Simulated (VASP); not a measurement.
# How U changes FeNi3 (Awaruite)

Aim: follow the moments and the gap of FeNi3 (Awaruite) as U grows. The start is a cell from a database of measured crystal structures.

Program: VASP 6.6.1. Level of theory: LDA, spin-polarised from a ferromagnetic start; plane waves and PAW (Ni, Fe), in the first sound run; inputs show where later runs differ. Results are calculated unless marked as measured.

This is a report of a sequence of runs, with most program output left out.

## Step 1: The structure

It takes space group Pm-3m (No. 221, cubic). The conventional cell has a = 3.545 Å, b = 3.545 Å, c = 3.545 Å, α = 90.00°, β = 90.00°, γ = 90.00°. Nearest to Ni lie 8 Ni at 2.51 Å and 4 Fe at 2.51 Å. Nearest to Fe lie 12 Ni at 2.51 Å. Farther neighbours are not listed.

## Step 2: Series over U, start order fm, U 0

U penalises partly filled orbitals; repeating the run over U shows how far moments and gap depend on it.

INCAR reads:

```
SYSTEM = FeNi3
PREC = Accurate
ENCUT = 350
EDIFF = 1E-06
NELM = 150
ISMEAR = 1
SIGMA = 0.05
LREAL = .FALSE.
ALGO = Normal
GGA = CA
NBANDS = 33
ISPIN = 2
MAGMOM = 1 1 1 3
LASPH = .TRUE.
LMAXMIX = 4
LORBIT = 11
LWAVE = .FALSE.
LCHARG = .FALSE.
AMIX = 0.2
BMIX = 1E-04
AMIX_MAG = 0.8
BMIX_MAG = 1E-04
NEDOS = 1200
```

POSCAR reads:

```
FeNi3
1.0
    3.5450000000      0.0000000000      0.0000000000
    0.0000000000      3.5450000000      0.0000000000
    0.0000000000      0.0000000000      3.5450000000
Ni Fe
3 1
Direct
    0.5000000000      0.5000000000      0.0000000000
    0.5000000000      0.0000000000      0.5000000000
    0.0000000000      0.5000000000      0.5000000000
    0.0000000000      0.0000000000      0.0000000000
```

KPOINTS reads:

```
Automatic mesh
0
Gamma
5 5 5
0 0 0
```

PAW data sets: Ni and Fe (LDA family, release 64).

Started as:

```sh
$ mpirun -np 1 vasp_std
```

Run time: 34 s. Hardware: 1 MPI rank of AMD EPYC 7R43, shared host; peak memory 0.1 GiB.

The magnetic state follows from one typed start and may not be the lowest. The k-mesh is coarse for a metal.

This step gave:

```
electronic cycles                                 : 16
electrons                                         : 38
free energy (TOTEN)                               : -29.03 eV
energy at zero smearing                           : -29.03 eV
Fermi energy                                      : 8.239 eV
moment of the cell, from the last line of the log : 4.864 μB
labelled metallic, from the levels on this mesh   : yes
```

Spin moment in the PAW sphere by atom:

```csv
atom,spin moment in the PAW sphere (μB)
Ni1,0.67
Ni2,0.67
Ni3,0.67
Fe4,2.83
```

Energy at zero smearing: -29.02966 eV.

## Step 3: Series over U, start order AFM, U 0

This step: LDA, spin-polarised from a ferrimagnetic start; plane waves and PAW (Ni, Fe) (VASP 6.6.1).

INCAR, as its differences from that of step 2:

```diff
@@ -12,3 +12,3 @@
 ISPIN = 2
-MAGMOM = 1 1 1 3
+MAGMOM = 1 -1 1 -3
 LASPH = .TRUE.
```

POSCAR is that of step 2.

KPOINTS is that of step 2.

Started as:

```sh
$ mpirun -np 1 vasp_std
```

Wall time 86 s (1 MPI rank); peak memory 0.11 GiB.

This step gave:

* electronic cycles: 21
* Fermi energy: 8.238 eV
* moment of the cell, from the last line of the log: -4.864 μB

Spin moment in the PAW sphere by atom:

```csv
atom,spin moment in the PAW sphere (μB)
Ni1,-0.67
Ni2,-0.67
Ni3,-0.67
Fe4,-2.83
```

Energy at zero smearing: -29.02966 eV.

The run ends at a pressure of -17.11 GPa.

## Step 4: Series over U, start order fm, U 2

This step: LDA, DFT+U (Fe d 2 eV, Ni d 2 eV), spin-polarised from a ferromagnetic start; plane waves and PAW (Ni, Fe) (VASP 6.6.1).

INCAR, as its differences from that of step 3:

```diff
@@ -12,3 +12,9 @@
 ISPIN = 2
-MAGMOM = 1 -1 1 -3
+MAGMOM = 1 1 1 3
+LDAU = .TRUE.
+LDAUTYPE = 2
+LDAUL = 2 2
+LDAUU = 2 2
+LDAUJ = 0 0
+LDAUPRINT = 1
 LASPH = .TRUE.
```

POSCAR is that of step 3.

KPOINTS is that of step 3.

Started as:

```sh
$ mpirun -np 1 vasp_std
```

Wall time 40 s (1 MPI rank); peak memory 0.1 GiB.

A U on the itinerant d states of such a compound is hard to justify; it moves the bands at the Fermi level and favours large moments.

Energy at zero smearing: -23.71440 eV.

## Step 5: Series over U, start order AFM, U 2

This step: LDA, DFT+U (Fe d 2 eV, Ni d 2 eV), spin-polarised from a ferrimagnetic start; plane waves and PAW (Ni, Fe) (VASP 6.6.1).

INCAR, as its differences from that of step 4:

```diff
@@ -12,3 +12,3 @@
 ISPIN = 2
-MAGMOM = 1 1 1 3
+MAGMOM = 1 -1 1 -3
 LDAU = .TRUE.
```

POSCAR is that of step 4.

KPOINTS is that of step 4.

Started as:

```sh
$ mpirun -np 1 vasp_std
```

It took 79 s on 1 MPI rank; peak memory 0.1 GiB.

Spin moment in the PAW sphere by atom:

```csv
atom,spin moment in the PAW sphere (μB)
Ni1,-0.59
Ni2,-0.59
Ni3,-0.59
Fe4,-3.14
```

Energy at zero smearing: -23.71440 eV.

The run ends at a pressure of -19.43 GPa.

## Step 6: Series over U, start order fm, U 4

This step: LDA, DFT+U (Fe d 4 eV, Ni d 4 eV), spin-polarised from a ferromagnetic start; plane waves and PAW (Ni, Fe) (VASP 6.6.1).

INCAR, as its differences from that of step 5:

```diff
@@ -12,3 +12,3 @@
 ISPIN = 2
-MAGMOM = 1 -1 1 -3
+MAGMOM = 1 1 1 3
 LDAU = .TRUE.
@@ -16,3 +16,3 @@
 LDAUL = 2 2
-LDAUU = 2 2
+LDAUU = 4 4
 LDAUJ = 0 0
```

POSCAR is that of step 5.

KPOINTS is that of step 5.

Started as:

```sh
$ mpirun -np 1 vasp_std
```

It took 37 s on 1 MPI rank; peak memory 0.1 GiB.

Energy at zero smearing: -18.79546 eV.

The run ends at a pressure of -22.07 GPa.

## Step 7: Series over U, start order AFM, U 4

This step: LDA, DFT+U (Fe d 4 eV, Ni d 4 eV), spin-polarised from a ferrimagnetic start; plane waves and PAW (Ni, Fe) (VASP 6.6.1).

INCAR, as its differences from that of step 6:

```diff
@@ -12,3 +12,3 @@
 ISPIN = 2
-MAGMOM = 1 1 1 3
+MAGMOM = 1 -1 1 -3
 LDAU = .TRUE.
```

POSCAR is that of step 6.

KPOINTS is that of step 6.

Started as:

```sh
$ mpirun -np 1 vasp_std
```

Wall time 75 s (1 MPI rank); peak memory 0.11 GiB.

Energy at zero smearing: -18.79546 eV.

The run ends at a pressure of -22.06 GPa.

## Step 8: Series over U, start order fm, U 6

This step: LDA, DFT+U (Fe d 6 eV, Ni d 6 eV), spin-polarised from a ferromagnetic start; plane waves and PAW (Ni, Fe) (VASP 6.6.1).

INCAR, as its differences from that of step 7:

```diff
@@ -12,3 +12,3 @@
 ISPIN = 2
-MAGMOM = 1 -1 1 -3
+MAGMOM = 1 1 1 3
 LDAU = .TRUE.
@@ -16,3 +16,3 @@
 LDAUL = 2 2
-LDAUU = 4 4
+LDAUU = 6 6
 LDAUJ = 0 0
```

POSCAR is that of step 7.

KPOINTS is that of step 7.

Started as:

```sh
$ mpirun -np 1 vasp_std
```

The job ended after 46 s (1 MPI rank; peak memory 0.1 GiB).

Spin moment in the PAW sphere by atom:

```csv
atom,spin moment in the PAW sphere (μB)
Ni1,0.48
Ni2,0.48
Ni3,0.48
Fe4,3.61
```

Energy at zero smearing: -14.28905 eV.

The run ends at a pressure of -25.01 GPa.

## Step 9: Series over U, start order AFM, U 6

This step: LDA, DFT+U (Fe d 6 eV, Ni d 6 eV), spin-polarised from a ferrimagnetic start; plane waves and PAW (Ni, Fe) (VASP 6.6.1).

INCAR, as its differences from that of step 8:

```diff
@@ -12,3 +12,3 @@
 ISPIN = 2
-MAGMOM = 1 1 1 3
+MAGMOM = 1 -1 1 -3
 LDAU = .TRUE.
```

POSCAR is that of step 8.

KPOINTS is that of step 8.

Started as:

```sh
$ mpirun -np 1 vasp_std
```

The job ended after 2.1 min (1 MPI rank; peak memory 0.1 GiB).

Spin moment in the PAW sphere by atom:

```csv
atom,spin moment in the PAW sphere (μB)
Ni1,-0.48
Ni2,-0.48
Ni3,-0.48
Fe4,-3.61
```

Energy at zero smearing: -14.28904 eV.

The run ends at a pressure of -24.96 GPa.

## Step 10: Series over U, start order fm, U 6 (run 2)

This step: LDA, DFT+U (Fe d 6 eV, Ni d 6 eV), spin-polarised from a ferromagnetic start; plane waves and PAW (Ni, Fe) (VASP 6.6.1).

INCAR, as its differences from that of step 9:

```diff
@@ -12,8 +12,8 @@
 ISPIN = 2
-MAGMOM = 1 -1 1 -3
+MAGMOM = 1 1 1 3
 LDAU = .TRUE.
-LDAUTYPE = 2
+LDAUTYPE = 1
 LDAUL = 2 2
 LDAUU = 6 6
-LDAUJ = 0 0
+LDAUJ = 0.9 0.9
 LDAUPRINT = 1
```

POSCAR is that of step 9.

KPOINTS is that of step 9.

Started as:

```sh
$ mpirun -np 1 vasp_std
```

It took 40 s on 1 MPI rank; peak memory 0.1 GiB.

Energy at zero smearing: -16.31550 eV.

The run ends at a pressure of -23.24 GPa.

## Step 11: Series over U, start order AFM, U 6 (run 2)

This step: LDA, DFT+U (Fe d 6 eV, Ni d 6 eV), spin-polarised from a ferrimagnetic start; plane waves and PAW (Ni, Fe) (VASP 6.6.1).

INCAR, as its differences from that of step 10:

```diff
@@ -12,3 +12,3 @@
 ISPIN = 2
-MAGMOM = 1 1 1 3
+MAGMOM = 1 -1 1 -3
 LDAU = .TRUE.
```

POSCAR is that of step 10.

KPOINTS is that of step 10.

Started as:

```sh
$ mpirun -np 1 vasp_std
```

The job ended after 2 min (1 MPI rank; peak memory 0.11 GiB).

Energy at zero smearing: -16.31550 eV.

The run ends at a pressure of -23.29 GPa.

## Step 12: Summary

This step: DFT+U series, LDA; plane waves and PAW (VASP 6.6.1).

No new run; the numbers come from the runs before.

Energies at different U are not comparable. U series, by row:

```csv
U (eV),J (eV),LDAUTYPE,start,energy (eV/atom),mean moment (μB),gap on the mesh (eV),pressure (GPa)
0,0,-,fm,-7.257,1.211,0,-17.3
0,0,-,afm,-7.257,1.211,0,-17.11
2,0,2,fm,-5.929,1.23,0,-19.52
2,0,2,afm,-5.929,1.23,0,-19.43
4,0,2,fm,-4.699,1.246,0,-22.07
4,0,2,afm,-4.699,1.246,0,-22.06
6,0,2,fm,-3.572,1.26,0,-25.01
6,0,2,afm,-3.572,1.26,0,-24.96
6,0.9,1,fm,-4.079,1.254,0,-23.25
6,0.9,1,afm,-4.079,1.254,0,-23.29
```

## Step 13: Outcome

| Quantity | Value |
| --- | --- |
| U = 0 eV, J = 0 eV, fm start | mean size of the moments 1.21 μB |
| U = 0 eV, J = 0 eV, afm start | mean size of the moments 1.21 μB |
| U = 2 eV, J = 0 eV, fm start | mean size of the moments 1.23 μB |
| U = 2 eV, J = 0 eV, afm start | mean size of the moments 1.23 μB |
| U = 4 eV, J = 0 eV, fm start | mean size of the moments 1.25 μB |
| U = 4 eV, J = 0 eV, afm start | mean size of the moments 1.25 μB |
| U = 6 eV, J = 0 eV, fm start | mean size of the moments 1.26 μB |
| U = 6 eV, J = 0 eV, afm start | mean size of the moments 1.26 μB |
| U = 6 eV, J = 0.9 eV, fm start | mean size of the moments 1.25 μB |
| U = 6 eV, J = 0.9 eV, afm start | mean size of the moments 1.25 μB |

What this shows: For the ferromagnetic start without J, from U = 0 to 6 eV the mean moment goes from 1.21 to 1.26 μB, the cell stays metallic, and the pressure goes from -17.3 to -25.0 GPa. A jump between neighbouring rows can also mean that the runs ended in different spin or orbital states. U acts inside the PAW spheres, so the same number means something else in a code with other projectors.

[Lines on the potential files, build, host, timing and source positions are cut from VASP's logs without a mark.]

[Logs are printed without paths, hosts, clocks, repeated set-up lines and the standing remarks that a program may print on its own settings, such as how far it seeks lower states.]

[Hosts, paths, dates, database ids (printed as entryN), source tags and the programs' standing remarks are cut or masked in the printed files.]

[In band tables of VASP the shares of atoms and orbitals are scaled to a sum of 1 inside the atoms' spheres.]

[Runs that stopped without an error message from VASP are left out.]
